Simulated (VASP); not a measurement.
# TiOs (Pm-3m) in VASP: further runs

TiOs is run at these levels: r2SCAN; tasks: single point.

All numbers are computed with VASP 6.6.1; they aren't measurements. Logs are shortened: lines on timing, memory, paths and dates and some standing lists are left out, and cuts for length are marked.

### Step 1. The cell of the first run

It takes space group Pm-3m (No. 221, cubic). Conventional cell: a = 3.101 Å, b = 3.101 Å, c = 3.101 Å, α = 90.00°, β = 90.00°, γ = 90.00°. Ti (site symmetry m-3m) has 8 Os at 2.69 Å and 6 Ti at 3.10 Å within 3.5 Å. Within 3.5 Å of Os (site symmetry m-3m) lie 8 Ti at 2.69 Å and 6 Os at 3.10 Å.

### Step 2. Single point, r2SCAN

POSCAR reads:

```
TiOs
1.0
    3.1008251600      0.0000000000      0.0000000000
    0.0000000000      3.1008251600      0.0000000000
    0.0000000000      0.0000000000      3.1008251600
Ti Os
1 1
Direct
    0.5000000000      0.5000000000      0.5000000000
    0.0000000000      0.0000000000      0.0000000000
```

INCAR.step1 reads:

```
SYSTEM = TiOs
PREC = Accurate ; ENCUT = 520
ISMEAR = -1 ; SIGMA = 0.1
LREAL = .False. ; LASPH = .True.
NELM = 100 ; NBANDS = 17
GGA = PE ; ALGO = Normal
EDIFF = 1E-4 ; LWAVE = .True.
LCHARG = .False.
```

INCAR.step2 reads:

```
SYSTEM = TiOs
PREC = Accurate ; ENCUT = 520
EDIFF = 1E-6 ; ISMEAR = -1
SIGMA = 0.1 ; LREAL = .False.
LASPH = .True. ; NELM = 100
ALGO = Normal ; ISIF = 2
LWAVE = .False. ; LCHARG = .False.
METAGGA = R2SCAN ; LMIXTAU = .True.
NBANDS = 17 ; ISTART = 1
```

KPOINTS reads:

```
regular mesh
0
Gamma
  11 11 11
  0 0 0
```

Potentials or basis: VASP PAW PBE potentials, release 64 (Ti_sv, Os).

Launch:

```bash
> cat potpaw_PBE.64/Ti_sv/POTCAR potpaw_PBE.64/Os/POTCAR > POTCAR
> cp INCAR.step1 INCAR
> mpirun -np 1 vasp_std > vasp.out
> cp INCAR.step2 INCAR
> mpirun -np 1 vasp_std > vasp.out
```

OUTCAR:

```text
SYSTEM = TiOs
   PREC = Accurate
   ENCUT = 520
   EDIFF = 1E-6
   ISMEAR = -1
   LREAL = .False.
   LASPH = .True.
   NELM = 100
   ISIF = 2
   METAGGA = R2SCAN
   ISTART = 1

 ion  position               nearest neighbor table
   1  0.500  0.500  0.500-   2 2.69   2 2.69   2 2.69   2 2.69   2 2.69   2 2.69   2 2.69   2 2.69

   2  0.000  0.000  0.000-   1 2.69   1 2.69   1 2.69   1 2.69   1 2.69   1 2.69   1 2.69   1 2.69

  LATTYP: Found a simple cubic cell.
 ALAT       =     3.1008251600

  Lattice vectors:

 A1 = (   3.1008251600,   0.0000000000,   0.0000000000)
 A2 = (   0.0000000000,   3.1008251600,   0.0000000000)
 A3 = (   0.0000000000,   0.0000000000,   3.1008251600)

Analysis of symmetry for initial positions (statically):
=====================================================================
 Subroutine PRICEL returns:
 Original cell was already a primitive cell.

 Routine SETGRP: Setting up the symmetry group for a
 simple cubic supercell.

 Subroutine GETGRP returns: Found 48 space group operations
 (whereof 48 operations were pure point group operations)
 out of a pool of 48 trial point group operations.

The static configuration has the point symmetry O_h .

Analysis of symmetry for dynamics (positions and initial velocities):
=====================================================================
 Subroutine PRICEL returns:
 Original cell was already a primitive cell.

 Routine SETGRP: Setting up the symmetry group for a
 simple cubic supercell.

 Subroutine GETGRP returns: Found 48 space group operations
 (whereof 48 operations were pure point group operations)
 out of a pool of 48 trial point group operations.

The dynamic configuration has the point symmetry O_h .

 Subroutine INISYM returns: Found 48 space group operations
 (whereof 48 operations are pure point group operations),
 and found     1 'primitive' translations

----------------------------------------------------------------------------------------

                                     Primitive cell

  volume of cell :      29.8148

  direct lattice vectors                    reciprocal lattice vectors
     3.100825160  0.000000000  0.000000000     0.322494803  0.000000000  0.000000000
     0.000000000  3.100825160  0.000000000     0.000000000  0.322494803  0.000000000
     0.000000000  0.000000000  3.100825160     0.000000000  0.000000000  0.322494803

  length of vectors
     3.100825160  3.100825160  3.100825160     0.322494803  0.322494803  0.322494803

  position of ions in fractional coordinates (direct lattice)
     0.500000000  0.500000000  0.500000000
     0.000000000  0.000000000  0.000000000

  ion indices of the primitive-cell ions
   primitive index   ion index
                 1           1
                 2           2

----------------------------------------------------------------------------------------

 KPOINTS: regular mesh

Automatic generation of k-mesh.
 Grid dimensions read from file:
 generate k-points for:   11   11   11

 Generating k-lattice:

  Cartesian coordinates                     Fractional coordinates (reciprocal lattice)
     0.029317709  0.000000000  0.000000000     0.090909091  0.000000000  0.000000000
     0.000000000  0.029317709  0.000000000     0.000000000  0.090909091  0.000000000
     0.000000000  0.000000000  0.029317709     0.000000000  0.000000000  0.090909091

  Length of vectors
     0.029317709  0.029317709  0.029317709

  Shift w.r.t. Gamma in fractional coordinates (k-lattice)
     0.000000000  0.000000000  0.000000000

 Subroutine IBZKPT returns following result:
 ===========================================

 Found     56 irreducible k-points:

 Following reciprocal coordinates:
            Coordinates               Weight
  0.000000  0.000000  0.000000      1.000000
  0.090909  0.000000  0.000000      6.000000
  0.181818  0.000000  0.000000      6.000000
  0.272727  0.000000  0.000000      6.000000
  0.363636  0.000000  0.000000      6.000000
  0.454545  0.000000  0.000000      6.000000
[... 16 lines left out ...]
  0.181818  0.090909  0.090909     24.000000
  0.272727  0.090909  0.090909     24.000000
 [... further k-points ...]
   k-points           NKPTS =     56   k-points in BZ     NKDIM =     56   number of bands    NBANDS=     17
   number of dos      NEDOS =    301   number of ions     NIONS =      2
   total plane-waves  NPLWV =  13824
   dimension x,y,z NGX =    24 NGY =   24 NGZ =   24
   dimension x,y,z NGXF=    48 NGYF=   48 NGZF=   48
   ions per type =               1   1
   NGX,Y,Z   is equivalent  to a cutoff of  12.87, 12.87, 12.87 a.u.
   NGXF,Y,Z  is equivalent  to a cutoff of  25.73, 25.73, 25.73 a.u.
 SYSTEM =  TiOs
   PREC   = accura    normal or accurate (medium, high low for compatibility)
   ISTART =      1    job   : 0-new  1-cont  2-samecut
   ICHARG =      0    charge: 1-file 2-atom 10-const
   ISPIN  =      1    spin polarized calculation?
   LNONCOLLINEAR =      F non collinear calculations
   LSORBIT =      F    spin-orbit coupling
   LASPH  =      T    aspherical Exc in radial PAW
   ENCUT  =  520.0 eV  38.22 Ry    6.18 a.u.   5.77  5.77  5.77*2*pi/ulx,y,z
   NELM   =    100;   NELMIN=  2; NELMDL=  0     # of ELM steps
   EDIFF  = 0.1E-05   stopping-criterion for ELM
   LREAL  =      F    real-space projection
   EDIFFG = 0.1E-04   stopping-criterion for IOM
   NSW    =      0    number of steps for IOM
   IBRION =     -1    ionic relax: 0-MD 1-quasi-New 2-CG
   NFREE  =      0    steps in history (QN), initial steepest desc. (CG)
   ISIF   =      2    stress and relaxation
   ISYM   =      2    0-nonsym 1-usesym 2-fastsym
   POTIM  = 0.5000    time-step for ionic-motion
   TEBEG  =    0.0;   TEEND  =   0.0 temperature during run
   PSTRESS=    0.0 pullay stress
   NELECT =      20.0000    total number of electrons
   NUPDOWN=      -1.0000    fix difference up-down
   EMIN   =  10.00;   EMAX   =-10.00  energy-range for DOS
   EFERMI =   0.00;   METHOD = LEGACY
   ISMEAR =    -1;   SIGMA  =   0.10  broadening in eV -4-tet -1-fermi 0-gaus
   EFERMI_NEDOS =   21; number of points for ismear=-14 and -15
   IALGO  =     38    algorithm
   IMIX   =      4    mixing-type and parameters
     AMIX     =   0.40;   BMIX     =  1.00
     AMIX_MAG =   1.60;   BMIX_MAG =  1.00
  volume/ion in A,a.u.               =      14.91       100.60
  Fermi-wavevector in a.u.,A,eV,Ry     =   1.433092  2.708152 27.943020  2.053754
  Thomas-Fermi vector in A             =   2.552648
   LORBIT       =      0    0 simple, 1 ext, 2 COOP (PROOUT), +10 PAW based schemes
   METAGGA = R2SCAN    functional components
   LHFCALC =     F    Hartree Fock is set to
   AEXX    =    0.0000 exact exchange contribution
   IVDW    =     0    specifies the selected vdW correction
   LEPSILON=     F    determine dielectric tensor
   LRPA    =     F    only Hartree local field effects (RPA)
 non-spin polarized calculation
  energy-cutoff  :      520.00
  volume of cell :       29.81
 maximum number of plane-waves:       813
 NGX is ok and might be reduce to    24
   NGX = 11   NGY = 11   NGZ = 11

 number of electron      20.0000002 magnetization

 Free energy of the ion-electron system (eV)
  ---------------------------------------------------
  ext. energy  EPLUGINS =         0.00000000
  ---------------------------------------------------
  free energy    TOTEN  =       -67.61821181 eV

  energy without entropy =      -67.60485024  energy(sigma->0) =      -67.61153103

 E-fermi :   9.1078     XC(G=0): -14.1193

 val. band max:        9.0174255908   @ k =   0.4545   0.4545   0.0909
 cond. band min:       9.1539704770   @ k =   0.4545   0.4545   0.0909
 fundamental gap:      0.1365448862
 Fermi energy:         9.1078353341

 k-point     1 :       0.0000    0.0000    0.0000
  band No.  band energies     occupation
      1     -50.3685      2.00000
      2     -25.4619      2.00000
      3     -25.4619      2.00000
      4     -25.4619      2.00000
      5       0.1952      2.00000
      6       3.7883      2.00000
[... 9 lines left out ...]
     16      18.2661      0.00000
     17      18.2661      0.00000

 k-point     2 :       0.0909    0.0000    0.0000
  band No.  band energies     occupation
      1     -50.3665      2.00000
      2     -25.4808      2.00000
      3     -25.4614      2.00000
      4     -25.4614      2.00000
      5       0.3789      2.00000
      6       3.8770      2.00000
[... 9 lines left out ...]
     16      17.6060      0.00000
     17      18.8614      0.00000

 k-point     3 :       0.1818    0.0000    0.0000
  band No.  band energies     occupation
      1     -50.3614      2.00000
      2     -25.5312      2.00000
      3     -25.4601      2.00000
      4     -25.4601      2.00000
      5       0.9044      2.00000
      6       4.1358      2.00000
[... 9 lines left out ...]
     16      16.1226      0.00000
     17      20.2956      0.00000

 k-point     4 :       0.2727    0.0000    0.0000
  band No.  band energies     occupation
      1     -50.3545      2.00000
      2     -25.5967      2.00000
      3     -25.4583      2.00000
      4     -25.4583      2.00000
      5       1.6890      2.00000
      6       4.5376      2.00000
[... 9 lines left out ...]
     16      14.5211      0.00000
     17      22.1143      0.00000
[... 343 lines left out ...]
      1     -50.3628      2.00000
      2     -25.4850      2.00000
      3     -25.4762      2.00000
      4     -25.4762      2.00000
      5       0.7357      2.00000
      6       4.1179      2.00000
[... 9 lines left out ...]
     16      18.5524      0.00000
     17      18.5524      0.00000

 k-point    23 :       0.1818    0.0909    0.0909
  band No.  band energies     occupation
      1     -50.3579      2.00000
      2     -25.5290      2.00000
      3     -25.4776      2.00000
      4     -25.4749      2.00000
      5       1.2394      2.00000
      6       4.3529      2.00000
[... 9 lines left out ...]
     16      17.0427      0.00000
     17      19.7422      0.00000

 k-point    24 :       0.2727    0.0909    0.0909
  band No.  band energies     occupation
      1     -50.3514      2.00000
      2     -25.5920      2.00000
      3     -25.4735      2.00000
      4     -25.4733      2.00000
      5       1.9834      2.00000
      6       4.7147      2.00000
[... 9 lines left out ...]
     16      15.3123      0.00000
     17      21.0606      0.00000

 [... further k-points ...]
[... 5 lines left out ...]
  --------------------------------------------------------------------------------------
  -------------------------------------------------------------------------------------
  Total       -0.7846702     -0.7846702     -0.7846702     -0.0000000      0.0000000     -0.0000000
  in kB      -42.1663409    -42.1663409    -42.1663409     -0.0000000      0.0000000     -0.0000000
  external PRESSURE =     -42.1663409 kB  Pullay stress =       0.0000000 kB

 VOLUME and BASIS-vectors are now :
 -----------------------------------------------------------------------------
  energy-cutoff  :      520.00
  volume of cell :       29.81
      direct lattice vectors                 reciprocal lattice vectors
     3.100825160  0.000000000  0.000000000     0.322494803  0.000000000  0.000000000
     0.000000000  3.100825160  0.000000000     0.000000000  0.322494803  0.000000000
     0.000000000  0.000000000  3.100825160     0.000000000  0.000000000  0.322494803

 POSITION                                       TOTAL-FORCE (eV/Angst)
 -----------------------------------------------------------------------------------
      1.55041      1.55041      1.55041         0.000000      0.000000      0.000000
      0.00000      0.00000      0.00000         0.000000      0.000000      0.000000
 -----------------------------------------------------------------------------------
    total drift:                                0.000000      0.000000     -0.000000

  FREE ENERGIE OF THE ION-ELECTRON SYSTEM (eV)
  ---------------------------------------------------
  free  energy   TOTEN  =       -67.6182118128 eV

  energy  without entropy=      -67.6048502433  energy(sigma->0) =      -67.61153103
```

Wall time 56 s (1 thread of Intel Xeon Platinum 8488C (Sapphire Rapids), shared host); peak memory 0.16 GiB.

What came out:

* Free energy: -67.6182 eV
* Pressure: -4.2 GPa
* Band gap on the k mesh: zero (bands 10 and 11 overlap by 0.59 eV)

Caveat: the cell stands under tension; the PAW data sets were made with another functional, which shifts forces and pressure a little; spin-orbit coupling is left out, which moves the levels of the heavy elements.

### Step 3. Single point, r2SCAN

This run uses another cell than the first one, of 15.20 Å³/atom.

POSCAR reads:

```
TiOs
1.0
    3.1209609500      0.0000000000      0.0000000000
    0.0000000000      3.1209609500      0.0000000000
    0.0000000000      0.0000000000      3.1209609500
Ti Os
1 1
Direct
    0.5000000000      0.5000000000      0.5000000000
    0.0000000000      0.0000000000      0.0000000000
```

INCAR.step1 reads:

```
SYSTEM = TiOs
ALGO     = Normal         ! electronic algorithm
EDIFF    = 1E-4           ! SCF threshold, eV
ENCUT    = 520            ! plane-wave cutoff, eV
GGA      = PE             ! functional
ISMEAR   = -1             ! smearing method
LASPH    = .True.         ! aspherical terms in the spheres
LCHARG   = .False.        ! write CHGCAR
LREAL    = .False.        ! projectors in reciprocal space
LWAVE    = .True.         ! write WAVECAR
NBANDS   = 17             ! bands
NELM     = 60             ! most SCF steps
PREC     = Accurate       ! precision mode
SIGMA    = 0.1            ! smearing width, eV
```

INCAR.step2 reads:

```
SYSTEM = TiOs
ALGO     = Normal         ! electronic algorithm
EDIFF    = 1E-7           ! SCF threshold, eV
ENCUT    = 520            ! plane-wave cutoff, eV
ISIF     = 2              ! what is computed and relaxed
ISMEAR   = -1             ! smearing method
ISTART   = 1            
LASPH    = .True.         ! aspherical terms in the spheres
LCHARG   = .False.        ! write CHGCAR
LMIXTAU  = .True.       
LREAL    = .False.        ! projectors in reciprocal space
LWAVE    = .False.        ! write WAVECAR
METAGGA  = R2SCAN         ! meta-GGA
NBANDS   = 17             ! bands
NELM     = 60             ! most SCF steps
PREC     = Accurate       ! precision mode
SIGMA    = 0.1            ! smearing width, eV
```

KPOINTS reads:

```
k-points
0
Gamma
  11 11 11
  0 0 0
```

Potentials or basis: VASP PAW PBE potentials, release 64 (Ti_sv, Os).

Launch:

```bash
> cat potpaw_PBE.64/Ti_sv/POTCAR potpaw_PBE.64/Os/POTCAR > POTCAR
> cp INCAR.step1 INCAR
> mpirun -np 1 vasp_std > vasp.out
> cp INCAR.step2 INCAR
> mpirun -np 1 vasp_std > vasp.out
```

Run time: 62 s. Hardware: 1 thread of Intel Xeon Platinum 8488C (Sapphire Rapids), shared host; peak memory 0.16 GiB.

The run converged. Its results:

```yaml
Free_energy: -67.5946 eV
Pressure: -8.8 GPa
Band_gap_on_the_k_mesh: zero (bands 10 and 11 overlap by 0.56 eV)
```

Levels at points of the mesh, in eV from the Fermi level:
| k point | band 8 | band 9 | band 10 | band 11 | band 12 | band 13 |
| --- | --- | --- | --- | --- | --- | --- |
| (0.00, 0.00, 0.00) | -1.40 | -1.40 | -1.40 | 1.99 | 1.99 | 3.56 |

Caveat: the cell stands under tension; the PAW data sets were made with another functional, which shifts forces and pressure a little; spin-orbit coupling is left out, which moves the levels of the heavy elements.

The gap in the log of VASP goes by the Fermi energy; the results here count the filled bands.